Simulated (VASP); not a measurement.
## YAlCu: structure and properties in VASP

Aim: relax YAlCu with PBEsol + D3(BJ), compute its properties on that cell and hold them against experiment. The steps: full relaxation (PBEsol + D3(BJ)), second relaxation, single point with fields (PBEsol + D3(BJ)), bands along the symmetry lines (PBEsol + D3(BJ)), density of states (PBEsol + D3(BJ)), electric field gradients (PBEsol + D3(BJ)) and zone-centre phonons (PBEsol + D3(BJ)). The start is a computed cell from the Materials Project.

Program: VASP 6.6.1. Level of theory: PBEsol with D3(BJ); plane waves and PAW (Y_sv, Al, Cu). Results are calculated unless marked as measured.

The experiments to compare with:

“Influence of Anomalous Changes in the Crystal Structure on the Transport Properties of YbNi1−xCuxAl Series of Alloys” (2022, pmc:8911309) reports for YCuAl, hexagonal ZrNiAl type, by powder XRD, Rietveld (arc-melted nonmagnetic reference, 300 K): lattice constant a 7.0461 ± 0.0005 Å; lattice constant c 4.0382 ± 0.0003 Å.

Report form: the programs' logs are mostly left out.

## Step 1: The starting structure

Before any relaxation, the start is as follows. The structure is hexagonal, space group P-62m (No. 189). Conventional cell: a = 7.020 Å, b = 7.020 Å, c = 4.004 Å, α = 90.00°, β = 90.00°, γ = 120.00°. Nearest to Y lie 5 Cu at 2.91 Å and 6 Al at 3.19 to 3.22 Å. Nearest to Al lie 4 Cu at 2.58 to 2.76 Å and 2 Al at 2.83 Å and 6 Y at 3.19 to 3.22 Å. Nearest to Cu lie 3 Al at 2.76 Å and 6 Y at 2.91 Å. Cu has 6 Al at 2.58 Å and 3 Y at 2.91 Å nearest. Farther neighbours are not listed.

## Step 2: Full relaxation (PBEsol + D3(BJ))

Properties are meant for the cell that this level of theory prefers, so cell and atoms are relaxed first (ISIF = 3) until forces and stress are small; EDIFFG sets the threshold. PBEsol restores the gradient expansion of exchange and is tuned for the cells of solids. A dispersion term adds the long-range attraction that semilocal functionals lack. D3 with Becke-Johnson damping keeps a finite attraction at short range.

File INCAR:

```
SYSTEM = YAlCu
PREC = Accurate
ENCUT = 400
EDIFF = 1E-06
NELM = 100
ISMEAR = 1
SIGMA = 0.2
LREAL = .FALSE.
ALGO = Normal
GGA = PS
IVDW = 12
NBANDS = 46
LASPH = .TRUE.
LORBIT = 11
LWAVE = .FALSE.
LCHARG = .FALSE.
KPAR = 8
IBRION = 2
NSW = 60
ISIF = 3
EDIFFG = -0.01
```

File POSCAR:

```
YAlCu
1.0
    7.0197333634      0.0000000000      0.0000000000
   -3.5098666817      6.0792674205      0.0000000000
    0.0000000000      0.0000000000      4.0044813600
Y Al Cu
3 3 3
Direct
    0.0000000000      0.4141856600      0.5000000000
    0.5858143400      0.5858143400      0.5000000000
    0.4141856600      0.0000000000      0.5000000000
    0.0000000000      0.7673693100      0.0000000000
    0.2326306900      0.2326306900      0.0000000000
    0.7673693100      0.0000000000      0.0000000000
    0.3333333300      0.6666666700      0.0000000000
    0.6666666700      0.3333333300      0.0000000000
    0.0000000000      0.0000000000      0.5000000000
```

File KPOINTS:

```
Automatic mesh
0
Gamma
5 5 7
0 0 0
```

Potentials, in the order of the species: Y_sv, Al and Cu (PBE family, release 64).

Launch:

```sh
mpirun -np 8 vasp_std
```

Elapsed: 7.3 min, on 8 MPI ranks of Intel Xeon 6975P-C (Granite Rapids), shared host; peak memory 2.8 GiB.

This run has no spin polarisation. Its electron count is odd, so without a moment it is a metal by construction. The PAW data sets were made with PBE, which is usual practice but a small mismatch for other functionals. Dispersion corrections of this kind ignore metallic screening and tend to overbind metals. The run keeps the 12 symmetry operations of its start, so it cannot find a distortion of lower symmetry.

Step by step (22 of 37):

| step | energy less that of the first step (eV) | largest force (eV/Å) | pressure (GPa) | volume (Å³) |
| --- | --- | --- | --- | --- |
| 1 | 0.0000 | 0.1644 | -5.66 | 170.89 |
| 3 | -0.2041 | 0.2411 | -0.04 | 160.03 |
| 4 | -0.2040 | 0.2424 | 0.20 | 159.82 |
| 6 | -0.2158 | 0.0027 | 0.20 | 159.59 |
| 8 | -0.2165 | 0.0102 | -0.25 | 160.17 |
| 10 | -0.2172 | 0.0033 | -0.15 | 160.10 |
| 11 | -0.2191 | 0.0221 | -0.07 | 160.03 |
| 13 | -0.2339 | 0.1953 | 0.54 | 159.44 |
| 15 | -0.2347 | 0.1936 | 0.44 | 159.52 |
| 16 | -0.2347 | 0.1944 | 0.45 | 159.51 |
| 18 | -0.2351 | 0.1848 | 0.38 | 159.59 |
| 20 | -0.2365 | 0.1669 | 0.39 | 159.77 |
| 22 | -0.2394 | 0.0885 | -0.37 | 160.57 |
| 23 | -0.2401 | 0.0710 | -0.21 | 160.43 |
| 25 | -0.2411 | 0.0222 | -0.04 | 160.01 |
| 27 | -0.2411 | 0.0248 | 0.14 | 159.94 |
| 28 | -0.2411 | 0.0236 | 0.10 | 159.97 |
| 30 | -0.2412 | 0.0231 | 0.08 | 160.04 |
| 32 | -0.2412 | 0.0242 | -0.10 | 160.16 |
| 34 | -0.2413 | 0.0179 | -0.03 | 160.05 |
| 35 | -0.2413 | 0.0195 | -0.02 | 160.03 |
| 37 | -0.2414 | 0.0018 | 0.00 | 159.96 |

| conventional cell, symmetrised | before | after | change |
| --- | --- | --- | --- |
| a (Å) | 7.020 | 7.018 | -0.0 % |
| b (Å) | 7.020 | 7.018 | -0.0 % |
| c (Å) | 4.004 | 3.750 | -6.4 % |
| volume (Å³/atom) | 18.99 | 17.77 | -6.4 % |

The atoms that moved most (Å, as changes of fractional coordinates times the final cell):

| atom | dx | dy | dz | length |
| --- | --- | --- | --- | --- |
| Al5 | 0.024 | 0.042 | 0.000 | 0.048 |
| Al6 | -0.048 | 0.000 | 0.000 | 0.048 |
| Al4 | 0.024 | -0.042 | 0.000 | 0.048 |
| Y2 | -0.006 | -0.010 | 0.000 | 0.012 |
| Y3 | 0.012 | 0.000 | 0.000 | 0.012 |
| Y1 | -0.006 | 0.010 | 0.000 | 0.012 |

The relaxed structure:

```
Y Al Cu
1.0
     7.01815    0.00000    0.00000
    -3.50908    6.07790    0.00000
     0.00000    0.00000    3.74998
Y Al Cu
3 3 3
Cartesian
  -1.4592 2.5273 1.8750
  2.0499 3.5506 1.8750
  2.9183 0.0000 1.8750
  -2.6686 4.6221 0.0000
  0.8405 1.4558 0.0000
  5.3372 0.0000 0.0000
  0.0000 4.0519 0.0000
  3.5091 2.0260 0.0000
  0.0000 0.0000 1.8750
```

This step gave:

- electrons: 75
- bands: 46
- irreducible k-points: 20
- symmetry operations: 12
- free energy (TOTEN): -53.7212 eV
- energy at zero smearing: -53.7292 eV
- Fermi energy: 5.995 eV
- pressure: 0.004389 GPa
- metallic: yes
- SCF cycles over all ionic steps: 298

It ends with a largest force of 0.002 eV/Å and a pressure of 0.00 GPa.

## Step 3: Second relaxation

A relaxation keeps the plane waves of the cell it began with, so it is repeated from the new cell, on a basis made for it.

INCAR is that of step 2.

File POSCAR:

```
YAlCu
1.0
    7.0181532459      0.0000000000      0.0000000000
   -3.5090766229      6.0778989986      0.0000000000
    0.0000000000      0.0000000000      3.7499843392
Y Al Cu
3 3 3
Direct
    0.0000000000      0.4158252944      0.5000000000
    0.5841747056      0.5841747056      0.5000000000
    0.4158252944      0.0000000000      0.5000000000
    0.0000000000      0.7604793943      0.0000000000
    0.2395206057      0.2395206057      0.0000000000
    0.7604793943      0.0000000000      0.0000000000
    0.3333333300      0.6666666700      0.0000000000
    0.6666666700      0.3333333300      0.0000000000
    0.0000000000      0.0000000000      0.5000000000
```

KPOINTS is that of step 2.

Launch:

```sh
mpirun -np 8 vasp_std
```

It took 17 s on 8 MPI ranks; peak memory 2.5 GiB; 2.2 min of CPU time.

Little changed from the start: no atom moved by 0.005 Å and no cell edge by 0.1 %.

This step gave:

| Item | Value |
| --- | --- |
| free energy (TOTEN) | -53.7072 eV |
| energy at zero smearing | -53.7152 eV |
| pressure | 0.04900 GPa |
| SCF cycles over all ionic steps | 19 |

It ends with a largest force of 0.002 eV/Å and a pressure of 0.05 GPa. The volume moved by under 0.01 %: the run met its threshold at the first step.

## Step 4: Single point with fields (PBEsol + D3(BJ))

The relaxed cell gets a fresh self-consistent run, on a basis set for its own volume, to fix the density and to check the remaining stress.

Changes to INCAR since step 3:

```diff
@@ -15,7 +15,5 @@
 LWAVE = .FALSE.
-LCHARG = .FALSE.
-KPAR = 8
-IBRION = 2
-NSW = 60
-ISIF = 3
-EDIFFG = -0.01
+LCHARG = .TRUE.
+ISIF = 2
+LELF = .TRUE.
+LVHAR = .TRUE.
```

POSCAR is that of step 3.

KPOINTS is that of step 3.

Launch:

```sh
mpirun -np 8 vasp_std
```

The job ended after 14 s (8 MPI ranks; peak memory 1.3 GiB).

Numbers from this step:

```yaml
scf_cycles: 19
bands: 48
pressure: 0.05903 GPa
```

Valence electrons inside each PAW sphere by angular momentum. Sphere charges, by row:

| atom | s (e) | p (e) | d (e) | f (e) | tot (e) |
| --- | --- | --- | --- | --- | --- |
| Y1 | 2.234 | 6.425 | 1.075 | 0.038 | 9.77 |
| Y2 | 2.234 | 6.425 | 1.075 | 0.038 | 9.77 |
| Y3 | 2.234 | 6.425 | 1.075 | 0.038 | 9.77 |
| Al4 | 0.417 | 0.395 | 0 | 0 | 0.811 |
| Al5 | 0.417 | 0.395 | 0 | 0 | 0.811 |
| Al6 | 0.417 | 0.395 | 0 | 0 | 0.811 |
| Cu7 | 0.563 | 0.409 | 9.093 | 0 | 10.07 |
| Cu8 | 0.563 | 0.409 | 9.093 | 0 | 10.07 |
| Cu9 | 0.541 | 0.497 | 9.104 | 0 | 10.14 |

Electrostatic potential energy in the ac plane at fractional y = 0.000, with atoms of Y and Al and Cu within 0.2 Å of it. With pseudopotentials it is smooth inside the atoms' cores, unlike the true potential.

Values in eV, 6 rows by 16 columns, each cell a mean:
```
  1   0   0   1   1   0  -2  -1   0  -1 -11 -40 -50 -34  -7   0
-16  -7   0   1  -4 -10 -14 -13  -9  -3  -2  -5  -7  -4  -4 -13
-48 -31  -5  -1  -9 -18 -22 -22 -16  -7   0   2   2   0 -18 -43
-41 -25  -4  -1  -8 -16 -20 -20 -14  -6   0   1   1   0 -14 -36
 -6  -2   1   1  -2  -6 -10  -9  -5  -2  -4 -12 -18 -10  -4  -5
  1   0   0   1   2   1   0   0   1  -1 -14 -50 -56 -44 -10   0
```
Columns run along a (7.0 Å; values clipped at the 3rd and 97th percentile), rows up along c (3.7 Å). Atoms in or near the plane, at fractional coordinates: Y at (0.42, 0.50), Al at (0.76, 0.00), Cu at (0.00, 0.50).

ELF in the ac plane at fractional y = 0.000, with atoms of Y and Al and Cu within 0.2 Å of it. It is the smooth field of the valence electrons, not physical close to the nuclei.

Ten even steps from '0' (0.01) to '9' (0.73), each cell a mean:
```
56777531124786101565
44676311111367556764
23454136763136788643
01342279998314786421
00232389999513675210
00232389999413675310
12343158985225788532
34565213431257678753
45676421112576324665
56777632225785100365
```
Columns run along a (7.0 Å), rows up along c (3.7 Å). Atoms in or near the plane, at fractional coordinates: Y at (0.42, 0.50), Al at (0.76, 0.00), Cu at (0.00, 0.50).

Valence density in the ac plane at fractional y = 0.000, with atoms of Y and Al and Cu within 0.2 Å of it. It is the smooth field of the valence electrons, not physical close to the nuclei.

Ten steps, logarithmic in the rise over the least value, from '0' (0 e/Å³) to '9' (14 e/Å³), each cell a mean:
```
11111111111111101111
22111111211111111222
43211124442111112223
86321246664211111247
98421257775311111269
97421256775311111258
64211135553211111235
22211112322111111222
11111111111111111121
11111111111111000111
```
Columns run along a (7.0 Å), rows up along c (3.7 Å). Atoms in or near the plane, at fractional coordinates: Y at (0.42, 0.50), Al at (0.76, 0.00), Cu at (0.00, 0.50).

In this run the pressure is 0.06 GPa, small enough to go on.

## Step 5: Bands along the symmetry lines (PBEsol + D3(BJ))

Levels along the symmetry lines show where the bands peak and cross; KPOINTS_OPT computes them in the converged potential.

File INCAR:

```
SYSTEM = YAlCu
PREC = Accurate
ENCUT = 400
EDIFF = 1E-06
NELM = 100
ISMEAR = 1
SIGMA = 0.2
LREAL = .FALSE.
ALGO = Normal
GGA = PS
IVDW = 12
NBANDS = 59
LASPH = .TRUE.
LORBIT = 11
LWAVE = .FALSE.
LCHARG = .FALSE.
KPAR = 8
```

POSCAR is that of step 4.

KPOINTS is that of step 4.

File KPOINTS_OPT:

```
Line mode
12
Line-mode
Reciprocal
  0.00000000   0.00000000   0.00000000 GAMMA
  0.50000000   0.00000000   0.00000000 M

  0.50000000   0.00000000   0.00000000 M
  0.33333333   0.33333333   0.00000000 K

  0.33333333   0.33333333   0.00000000 K
  0.00000000   0.00000000   0.00000000 GAMMA

  0.00000000   0.00000000   0.00000000 GAMMA
  0.00000000   0.00000000   0.50000000 A

  0.00000000   0.00000000   0.50000000 A
  0.50000000   0.00000000   0.50000000 L

  0.50000000   0.00000000   0.50000000 L
  0.33333333   0.33333333   0.50000000 H

  0.33333333   0.33333333   0.50000000 H
  0.00000000   0.00000000   0.50000000 A

  0.50000000   0.00000000   0.50000000 L
  0.50000000   0.00000000   0.00000000 M

  0.33333333   0.33333333   0.00000000 K
  0.33333333   0.33333333   0.50000000 H
```

Launch:

```sh
mpirun -np 8 vasp_std
```

Elapsed: 52 s, on 8 MPI ranks; peak memory 3.3 GiB.

This step gave:

| Quantity | Value |
| --- | --- |
| SCF cycles | 17 |
| bands | 59 |
| pressure | -0.02085 GPa |

Electronic bands along the path, in eV, zero at the Fermi level; # counts the bands kept:

| point | #23 | #24 | #25 | #26 | #27 | #28 | #29 | #30 |
| --- | --- | --- | --- | --- | --- | --- | --- | --- |
| Γ | 0.42 | 0.58 | 0.58 | 0.84 | 0.96 | 1.37 | 1.37 | 1.62 |
| 0.55 of the way | -0.54 | 0.20 | 0.48 | 0.53 | 0.88 | 0.92 | 1.08 | 1.98 |
| M | -0.63 | -0.21 | 0.19 | 0.28 | 0.67 | 0.82 | 1.01 | 1.58 |
| 0.45 of the way | -0.31 | -0.19 | 0.24 | 0.26 | 0.63 | 0.73 | 1.06 | 1.49 |
| K | -0.20 | -0.18 | 0.23 | 0.45 | 0.45 | 0.53 | 1.25 | 1.25 |
| 0.45 of the way | -0.76 | 0.24 | 0.41 | 0.50 | 0.84 | 0.91 | 0.95 | 1.86 |
| Γ | 0.42 | 0.58 | 0.58 | 0.84 | 0.96 | 1.37 | 1.37 | 1.62 |
| 0.55 of the way | -1.89 | -0.34 | -0.34 | -0.21 | 0.74 | 1.51 | 1.51 | 1.72 |
| A | -1.10 | -1.10 | -0.70 | -0.70 | 0.61 | 1.18 | 1.18 | 2.18 |
| 0.55 of the way | -1.44 | -1.16 | -0.98 | -0.58 | -0.04 | 1.44 | 1.47 | 1.74 |
| L | -1.42 | -1.24 | -0.82 | -0.62 | -0.61 | 1.01 | 1.34 | 1.36 |
| 0.55 of the way | -1.50 | -1.38 | -0.76 | -0.54 | -0.29 | 0.87 | 1.13 | 1.35 |
| H | -1.79 | -1.35 | -0.63 | -0.63 | -0.06 | 0.84 | 0.84 | 1.33 |
| 0.55 of the way | -1.49 | -1.15 | -0.99 | -0.54 | 0.02 | 1.46 | 1.52 | 1.69 |
| A | -1.10 | -1.10 | -0.70 | -0.70 | 0.61 | 1.18 | 1.18 | 2.18 |
| jump to L | -1.42 | -1.24 | -0.82 | -0.62 | -0.61 | 1.01 | 1.34 | 1.36 |
| 0.55 of the way | -1.13 | -0.42 | -0.23 | -0.12 | 0.21 | 0.42 | 1.59 | 1.76 |
| M | -0.63 | -0.21 | 0.19 | 0.28 | 0.67 | 0.82 | 1.01 | 1.58 |
| jump to K | -0.20 | -0.18 | 0.23 | 0.45 | 0.45 | 0.53 | 1.25 | 1.25 |
| 0.45 of the way | -0.71 | -0.71 | -0.14 | 0.00 | 0.00 | 1.11 | 1.11 | 1.39 |
| H | -1.79 | -1.35 | -0.63 | -0.63 | -0.06 | 0.84 | 0.84 | 1.33 |

Of the projections kept (Y, Al, Cu), the largest for each band there; the rest of the weight can lie on other orbitals:

| point | #23 | #24 | #25 | #26 | #27 | #28 | #29 | #30 |
| --- | --- | --- | --- | --- | --- | --- | --- | --- |
| Γ | Y 0.70 | Y 0.72 | Y 0.72 | Y 0.80 | Cu 0.35 | Y 0.78 | Y 0.78 | Y 0.53 |
| M | Y 0.49 | Y 0.58 | Y 0.59 | Y 0.50 | Y 0.75 | Y 0.78 | Y 0.75 | Y 0.76 |
| K | Y 0.54 | Y 0.65 | Y 0.50 | Y 0.68 | Y 0.68 | Y 0.68 | Y 0.75 | Y 0.75 |
| Γ | Y 0.70 | Y 0.72 | Y 0.72 | Y 0.80 | Cu 0.35 | Y 0.78 | Y 0.78 | Y 0.53 |
| A | Y 0.45 | Y 0.45 | Y 0.48 | Y 0.49 | Y 0.77 | Y 0.74 | Y 0.74 | Y 0.75 |
| L | Cu 0.43 | Y 0.54 | Y 0.72 | Y 0.44 | Y 0.70 | Y 0.58 | Y 0.61 | Y 0.77 |

There is no gap at this level.

Of the bands kept, 5 cross the Fermi level on this path.

## Step 6: Density of states (PBEsol + D3(BJ))

A density of states needs more k-points than a total energy; ISMEAR = -5 takes tetrahedra, and LORBIT projects the states on the PAW spheres. The mesh is finer than in the run before.

Changes to INCAR since step 5:

```diff
@@ -5,3 +5,3 @@
 NELM = 100
-ISMEAR = 1
+ISMEAR = -5
 SIGMA = 0.2
@@ -17 +17,2 @@
 KPAR = 8
+NEDOS = 2001
```

POSCAR is that of step 5.

File KPOINTS:

```
Automatic mesh
0
Gamma
7 7 11
0 0 0
```

Launch:

```sh
mpirun -np 8 vasp_std
```

Elapsed: 32 s, on 8 MPI ranks; peak memory 3.6 GiB.

With tetrahedra the forces and stress of a metal are not exact derivatives of the energy.

This step gave:

* irreducible k-points: 48
* free energy (TOTEN): -53.6625 eV
* Fermi energy: 5.979 eV
* pressure: -0.04035 GPa
* DOS at the Fermi level: 4.135 states/eV/cell

The density of states has structure finer than the step of the table below, so its rows give means over 0.5 eV, whole bins alone (the curve runs from -12.0 to 1.29 eV). Peaks (eV: height): total -5.22: 9.44, -3.80: 33.5, -3.47: 56.5; Cu d -3.80: 25.7, -3.47: 50.1; Y d -3.55: 1.42, -0.21: 1.62, 0.54: 1.65, 0.87: 3.00; Y p -4.13: 0.503, -3.47: 0.617, -0.46: 0.613, -0.21: 0.643; Cu p -2.30: 0.360, -1.13: 0.504, -0.21: 0.705, 0.87: 0.584.

States under -12.0 eV and over 1.3 eV are left out. Table of density of states by energy, zero at the Fermi level; means over each step; values in states/eV/cell:

| energy (eV) | total | Cu d | Y d | Y p | Cu p | Cu s | Al s |
| --- | --- | --- | --- | --- | --- | --- | --- |
| -9.0 | 6.7e-5 | 0 | 0 | 0 | 0 | 1.1e-5 | 1.1e-5 |
| -8.5 | 0.467 | 0.00565 | 0.00187 | 0.00805 | 0.00199 | 0.0685 | 0.0772 |
| -8.0 | 1.33 | 0.0215 | 0.00833 | 0.0421 | 0.0136 | 0.185 | 0.226 |
| -7.5 | 0.802 | 0.0117 | 0.0107 | 0.0291 | 0.0201 | 0.0914 | 0.143 |
| -7.0 | 0.763 | 0.0121 | 0.0186 | 0.0289 | 0.0337 | 0.0566 | 0.149 |
| -6.5 | 1.51 | 0.0332 | 0.0310 | 0.0614 | 0.0567 | 0.128 | 0.240 |
| -6.0 | 1.50 | 0.0890 | 0.0323 | 0.0834 | 0.0339 | 0.160 | 0.186 |
| -5.5 | 4.05 | 0.661 | 0.188 | 0.227 | 0.0914 | 0.258 | 0.586 |
| -5.0 | 2.08 | 0.483 | 0.132 | 0.0734 | 0.0431 | 0.111 | 0.261 |
| -4.5 | 3.02 | 0.906 | 0.128 | 0.107 | 0.0482 | 0.320 | 0.0633 |
| -4.0 | 16.7 | 11.5 | 0.660 | 0.319 | 0.0747 | 0.550 | 0.0619 |
| -3.5 | 38.8 | 33.5 | 0.814 | 0.468 | 0.0734 | 0.427 | 0.0316 |
| -3.0 | 5.60 | 3.65 | 0.212 | 0.190 | 0.104 | 0.277 | 0.0933 |
| -2.5 | 4.83 | 1.56 | 0.472 | 0.238 | 0.245 | 0.276 | 0.154 |
| -2.0 | 2.35 | 0.459 | 0.274 | 0.127 | 0.165 | 0.115 | 0.0562 |
| -1.5 | 4.37 | 0.632 | 0.610 | 0.285 | 0.347 | 0.116 | 0.0686 |
| -1.0 | 5.02 | 0.564 | 0.903 | 0.400 | 0.408 | 0.0662 | 0.0397 |
| -0.5 | 5.94 | 0.492 | 1.31 | 0.538 | 0.561 | 0.0589 | 0.0362 |
| 0.0 | 4.75 | 0.367 | 1.25 | 0.474 | 0.461 | 0.0215 | 0.0183 |
| 0.5 | 3.92 | 0.403 | 1.42 | 0.284 | 0.252 | 0.0198 | 0.00978 |
| 1.0 | 5.24 | 0.407 | 2.04 | 0.236 | 0.353 | 0.0811 | 0.0488 |

The finer mesh and the other smearing move the Fermi level by -0.02 eV from the 5×5×7 run, a small shift, which tests the Fermi level alone. Of the states within 0.3 eV of the Fermi level, the largest shares in the PAW spheres are Y d 26 %, Y p 10 % and Cu p 10 %. The rest lies in smaller channels or between the spheres.

[end of part 1 of 2]

[Lines on the potential files, build, host, timing and source positions are cut from VASP's logs without a mark.]

[Logs are printed without paths, hosts, clocks, repeated set-up lines and the standing remarks that a program may print on its own settings, such as how far it seeks lower states.]

[Hosts, paths, dates, database ids (printed as entryN), source tags and the programs' standing remarks are cut or masked in the printed files.]

[A measured line is paired with the nearest computed mode of its activity, which favours agreement.]

[In band tables of VASP the shares of atoms and orbitals are scaled to a sum of 1 inside the atoms' spheres.]
